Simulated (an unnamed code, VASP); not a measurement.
# Cu3Ge (Pmmn): VASP beside the unnamed code, part 2 of 2

Aim: how closely do two programs agree when they are given the same cell, functional and k mesh? The cell is taken from a series of runs on this material, whose earlier steps may have relaxed, scaled, displaced or heated it; both programs get it as it stands.

VASP 6.6.1 and the unnamed code.

So far: Starting point; VASP: relaxation of cell and atoms, PBEsol.

## Step 3: unnamed code: relaxation of cell and atoms, PBEsol

Level of this step: the unnamed code beside VASP: Kohn-Sham DFT, plane waves, PBEsol (unnamed code).

The unnamed code runs on its PAW soft_1 files.

The same cell, functional, mesh and smearing now go to the unnamed code.

The input, input.yaml:

```yaml
crystal:
  lattice:
    - [4.1707672, 0.0, 0.0]
    - [0.0, 5.2110283, 0.0]
    - [0.0, 0.0, 4.5411593]
  atoms:
    - { symbol: Cu, position: [0.0, 0.5, 0.16331172] }
    - { symbol: Cu, position: [0.5, 0.0, 0.83668828] }
    - { symbol: Cu, position: [0.5, 0.24831102, 0.33709903] }
    - { symbol: Cu, position: [0.5, 0.75168898, 0.33709903] }
    - { symbol: Cu, position: [0.0, 0.25168898, 0.66290097] }
    - { symbol: Cu, position: [0.0, 0.74831102, 0.66290097] }
    - { symbol: Ge, position: [0.5, 0.5, 0.8248574] }
    - { symbol: Ge, position: [0.0, 0.0, 0.1751426] }
basis:
  ecutwfc: 420
  xc_grid: 2
hamiltonian:
  xc: pbesol
  pseudopotentials: { kind: paw, paw: { folder: soft_1 }, xc_functional: pbe }
kpoints:
  mp_grid: { grid: [9, 8, 9] }
scf:
  occupations: { method: fermi_dirac, width: 0.05 }
  max_iter: 150
output:
  forces: true
  stress: true
relax:
  f_tol: 0.01
  max_steps: 60
  cell: {}
checkpoint:
  write: "../pbesol.run"
  compress: false
  write_wavefunctions: false
  write_every: 100000
```

On the command line:

```bash
dft run input.yaml --threads 4 --pin off --max-ram 6594MiB --backend cpu --events-out ev --progress --plain --runs-dir out
```

Numbers of over 12 decimals in the logs are rounded to 6 here.

The program printed:

```text
Engine: dft, aarch64-unknown-linux-gnu
Pseudopotentials: kind: paw
Pseudopotential: Cu, paw, valence charge 19, recommended cutoff 420 eV (normal), soft_1/Cu.paw
Pseudopotential: Ge, paw, valence charge 14, recommended cutoff 420 eV (normal), soft_1/Ge.paw
Functional definition: PBEsol
  exchange = pbesol_x
  correlation = pbesol_c
Crystal: 8 atoms, lattice volume = 98.697 Å³
Basis set: ecut = 420 eV, 1923 PW (Γ), exchange–correlation on 60×72×64 points (8 copies of the dense FFT grid, shifted against one another)
Bands: 86, of which v1, the nominal top of the filled ones, is band 71 counted from 1 (70 counted from 0)
Symmetry: 8 space group operations
Space group: Pmmn (ITA 59), of the structure as read, at distance tolerance 4.6e-5 Å
k-points: 125 of 648
Non-local potential: Cu, projectors of the file, l = 0: 3, l = 1: 2, l = 2: 3, l = 3: 1
Non-local potential: Ge, projectors of the file, l = 0: 2, l = 1: 2, l = 2: 3, l = 3: 1
PAW form: soft (Blöchl's): semilocal exchange-correlation on the pseudo side does not see the compensation charge
PAW frozen core: Cu, regenerated for the run's functional, and the local potential with it (the file was generated under x = pbe(κ = 0.804, μ = 0.219515), c = pbe(β = 0.066725))
PAW frozen core: Ge, regenerated for the run's functional, and the local potential with it (the file was generated under x = pbe(κ = 0.804, μ = 0.219515), c = pbe(β = 0.066725))
PAW one-centre angular grid: Cu, 590 points (default); XC on 64 Gauss nodes
PAW one-centre angular grid: Ge, 590 points (default); XC on 64 Gauss nodes
Initial density: superposition of atomic densities (chi_scale 0.1, normalization cell, long waves kept (reshape's long-wave potential 0.00 eV rms))
Initial wavefunctions: pseudopotential atomic-orbital guess
Functional: x = pbesol(κ = 0.804, μ = 0.123457), c = pbesol(β = 0.046)
SCF iter   1: F=—  HF=-48046.468550 eV  |F-HF|=—  |Δ(HF+E_count)|=         —  Δρ=2.53e-1  dr2=3.98e1  ethr=3.10e-3  ⟨swp⟩=4.6  Hψ=32468  notcnv=0  defer=140
preconditioner: auto → Kerker (q_TF=auto, 2.899 Å⁻¹)  [metal: Δε(μ)=0.010 eV  Ē_g=13.466 eV  σ=0.050 eV  W_gap=0.05  n_scr=38 (ndim 8)  ℏωp=36.2 eV  f_vac=0.000  D(μ)=3.08/eV (n_scr^D=26)]
SCF iter   2: F=—  HF=-48041.272396 eV  |F-HF|=—  |Δ(HF+E_count)|=    5.20e0  Δρ=7.23e-2  dr2=4.41e0  ethr=3.10e-3  ⟨swp⟩=2.0  Hψ=21454  notcnv=0  defer=819
SCF iter   3: F=—  HF=-48040.249688 eV  |F-HF|=—  |Δ(HF+E_count)|=    1.02e0  Δρ=4.41e-2  dr2=1.72e0  ethr=3.10e-3  ⟨swp⟩=2.0  Hψ=13283  notcnv=0  defer=864
SCF iter   4: F=—  HF=-48039.937203 eV  |F-HF|=—  |Δ(HF+E_count)|=   3.12e-1  Δρ=8.48e-3  dr2=7.99e-2  ethr=1.21e-3  ⟨swp⟩=2.0  Hψ=14544  notcnv=0  defer=878
SCF iter   5: F=—  HF=-48039.981694 eV  |F-HF|=—  |Δ(HF+E_count)|=   4.45e-2  Δρ=3.02e-3  dr2=5.13e-3  ethr=5.63e-5  ⟨swp⟩=2.0  Hψ=17844  notcnv=0  defer=890
SCF iter   6: F=—  HF=-48039.983068 eV  |F-HF|=—  |Δ(HF+E_count)|=   1.37e-3  Δρ=1.55e-3  dr2=1.59e-3  ethr=3.61e-6  ⟨swp⟩=2.0  Hψ=18226  notcnv=0  defer=890
SCF iter   7: F=—  HF=-48039.982879 eV  |F-HF|=—  |Δ(HF+E_count)|=   1.89e-4  Δρ=3.25e-4  dr2=1.37e-4  ethr=1.12e-6  ⟨swp⟩=2.0  Hψ=17956  notcnv=0  defer=890
SCF iter   8: F=—  HF=-48039.982848 eV  |F-HF|=—  |Δ(HF+E_count)|=   3.11e-5  Δρ=8.56e-5  dr2=8.83e-6  ethr=9.64e-8  ⟨swp⟩=2.0  Hψ=14342  notcnv=0  defer=890
SCF iter   9: F=—  HF=-48039.982827 eV  |F-HF|=—  |Δ(HF+E_count)|=   2.09e-5  Δρ=1.68e-5  dr2=4.25e-7  ethr=6.22e-9  ⟨swp⟩=2.0  Hψ=15735  notcnv=0  defer=890
SCF iter  10: F=—  HF=-48039.982827 eV  |F-HF|=—  |Δ(HF+E_count)|=   2.15e-7  Δρ=8.62e-6  dr2=5.50e-8  ethr=7.04e-11  ⟨swp⟩=4.0  Hψ=34798  notcnv=0
SCF iter  11: F=-48039.982827 eV  HF=-48039.982827 eV  |F-HF|=1.27e-8  |Δ(HF+E_count)|=   5.36e-8  Δρ=3.15e-6  dr2=1.08e-8  ethr=3.87e-11  ⟨swp⟩=3.0  Hψ=25997  notcnv=0
SCF 1 converged in 11 iterations: F = -48039.982827 eV  dr2 = 1.08e-8
  greatest PAW one-centre occupation: 1.000 electrons in one spin orbital (limit 2), on the Cu atom at site 1 (counted from 0), in its partial waves of l = 0
relax step   1: F+E_penalty+E_count = -48039.98282670 eV  Δ(F+E_penalty+E_count) = +0.000e0 eV  max|allowed force component| = 5.105e-2 eV/Å  Δτ_max = 0.0000 Å  P = -1.397 GPa  Ω = 98.697 Å³  (11 SCF iters, dr2 threshold 1.00e-7 eV, accepted)
[...]
relax step   2: F+E_penalty+E_count = -48039.98795325 eV  Δ(F+E_penalty+E_count) = -5.127e-3 eV  max|allowed force component| = 3.486e-2 eV/Å  Δτ_max = 0.0039 Å  P = -0.519 GPa  Ω = 98.087 Å³  energy of the carried Pulay correction = +4.029e-4 eV  (6 SCF iters, dr2 threshold 8.00e-7 eV, accepted)
[...]
relax step   3: F+E_penalty+E_count = -48039.98962230 eV  Δ(F+E_penalty+E_count) = -1.669e-3 eV  max|allowed force component| = 1.213e-2 eV/Å  Δτ_max = 0.0059 Å  P = +0.095 GPa  Ω = 97.672 Å³  energy of the carried Pulay correction = +6.776e-4 eV  (6 SCF iters, dr2 threshold 8.00e-7 eV, accepted)
[...]
relax step   4: F+E_penalty+E_count = -48039.98967488 eV  Δ(F+E_penalty+E_count) = -5.258e-5 eV  max|allowed force component| = 1.395e-3 eV/Å  Δτ_max = 0.0033 Å  P = -0.013 GPa  Ω = 97.742 Å³  energy of the carried Pulay correction = +6.312e-4 eV  (6 SCF iters, dr2 threshold 4.69e-8 eV, accepted)
[...]
relax step   5: F+E_penalty+E_count = -48039.98902885 eV  Δ(F+E_penalty+E_count) = +6.460e-4 eV  max|allowed force component| = 1.379e-3 eV/Å  Δτ_max = 0.0000 Å  P = -0.009 GPa  Ω = 97.742 Å³  stress off target by 2.31e-2 GPa  SCF on the basis re-selected at this cell (its energy is not comparable with the rows above)  (7 SCF iters)
basis re-selected at this cell: Δ(F+E_penalty+E_count) = +6.460e-4 eV, ΔP = +0.004 GPa vs the last step (what re-selecting the basis moved, of the pressure what is left beyond the Pulay correction that the steps carried, after the strain that the cell walked since its last selection, with what the two solves' SCF thresholds leave and, on support functions, any second-order correction that the steps lacked; it is no m [...]
SCF converged after 7 iterations
Free energy (F): -48039.989029 eV
Harris-Foulkes:  -48039.989029 eV  (|F-HF|=2.91e-11)
Internal energy: -48039.971033 eV  (E = F + TS)
E sigma→0 (E₀):  -48039.980031 eV
Entropy (-TS):   -0.017995 eV (-2.249 meV/atom)
Fermi energy:    16.652104 eV
--- Per-component energies (eV) ---
  E_band       = -2299.526894
  E_kinetic    = 1762.214571
  E_local      = -30850.669711  (includes V_loc(G=0)·N_el)
  E_nonlocal   = 5790.001336
  E_hartree    = 13344.544916
  E_xc         = -557.826719
  E_vxc        = -669.297322  (∫ρ·V_xc dr)
  E_paw        = -14617.037302  (= ΣΔE_a)
  E_vpaw       = -5020.871014  (= ΣTr[D̂ρ^β])
  E_aug_tail   = 0.005398  (compensation charges beyond the density's cutoff)
  E_ewald      = -22914.276614
  E_core_change = 3.073091  (= ΣΔE_core)
  E_smearing   = -0.017995  (= −TS)
  E_closure    = 0.000000  (closes the sum)
  Σ components = -48039.989029   (vs F -48039.989029, Δ=0.00e0)
--- Forces (eV/Å), atoms counted from 1 ---
  atom   1  Cu     0.00000000     0.00000000     0.00006491
  atom   2  Cu     0.00000000     0.00000000    -0.00006491
  atom   3  Cu     0.00000000    -0.00076034     0.00015925
  atom   4  Cu     0.00000000     0.00076034     0.00015925
  atom   5  Cu    -0.00000000     0.00076034    -0.00015925
  atom   6  Cu     0.00000000    -0.00076034    -0.00015925
  atom   7  Ge     0.00000000     0.00000000    -0.00137864
  atom   8  Ge     0.00000000     0.00000000     0.00137864
  max |Σ_I F_I| component: 4.34e-19 eV/Å
--- Stress (GPa, compression-positive) ---
        0.000221       0.000000       0.000000
        0.000000      -0.023061       0.000000
        0.000000       0.000000      -0.004547
  P = ⅓ Tr σ = -0.0091 GPa (-0.091 kbar)
--- Relaxed structure (4 steps of the walk, 4 accepted, 1 SCFs on fresh bases) ---
  F+E_penalty+E_count = -48039.98902885 eV   max|allowed force component| = 1.379e-3 eV/Å   (the final SCF, on the basis selected at the relaxed cell)
  cell:  # Å, volume = 97.7424 Å³
    - [4.160430, 0.0, 0.0]
    - [0.0, 5.210204, 0.0]
    - [0.0, 0.0, 4.509101]
  atoms:
    - { symbol: Cu, position: [0.0, 0.5, 0.166107] }
    - { symbol: Cu, position: [0.5, 0.0, 0.833893] }
    - { symbol: Cu, position: [0.5, 0.248503, 0.336855] }
    - { symbol: Cu, position: [0.5, 0.751497, 0.336855] }
    - { symbol: Cu, position: [0.0, 0.251497, 0.663145] }
    - { symbol: Cu, position: [0.0, 0.748503, 0.663145] }
    - { symbol: Ge, position: [0.5, 0.5, 0.827511] }
    - { symbol: Ge, position: [0.0, 0.0, 0.172489] }
```

Run time: 91 s. Hardware: 4 threads of Arm Neoverse V1, shared host; peak memory 1.1 GiB.

## Step 4: Differences

Known differences besides the potentials themselves: the data sets hold 142 valence electrons in the unnamed code (on its PAW soft_1 files) and 94 in VASP; the cutoff is 420 eV in the unnamed code and 600 eV in VASP; the unnamed code makes its cores anew for this functional, VASP keeps those of its PBE data sets; the unnamed code adds a Pulay correction to the stress that steers its cell, VASP none. Total energies have different zeros and are not compared.

Both answers:

| quantity | unnamed code | VASP | difference |
| --- | --- | --- | --- |
| volume (Å³) | 97.74 | 98.12 | -0.39 % |
| edge a after relaxation, in the typed setting (Å) | 4.160 | 4.168 | -0.18 % |
| edge b after relaxation, in the typed setting (Å) | 5.210 | 5.215 | -0.10 % |
| edge c after relaxation, in the typed setting (Å) | 4.509 | 4.514 | -0.11 % |

## Step 5: Summary of results

* difference in volume (relaxation of cell and atoms, PBEsol): -0.39 %

In words: The difference in volume is -0.39 % (relaxation of cell and atoms, PBEsol), within the 1.2 % picked in this series as the mark of a large difference, as far as the stopping tolerances let one tell. The data sets hold unlike numbers of valence electrons (142 in the unnamed code and 94 in VASP), so part of the differences may come from the potentials. Such differences can come from data sets, numerical settings and the points named under the comparisons, not from the functional's error against experiment.

[Lines on the potential files, build, host, timing and source positions are cut from VASP's logs without a mark.]

[Logs are printed without paths, hosts, clocks, repeated set-up lines and the standing remarks that a program may print on its own settings, such as how far it seeks lower states.]

[Hosts, paths, dates, database ids (printed as entryN), source tags and the programs' standing remarks are cut or masked in the printed files.]

[VASP runs that did not converge can be left out without a line of their own.]
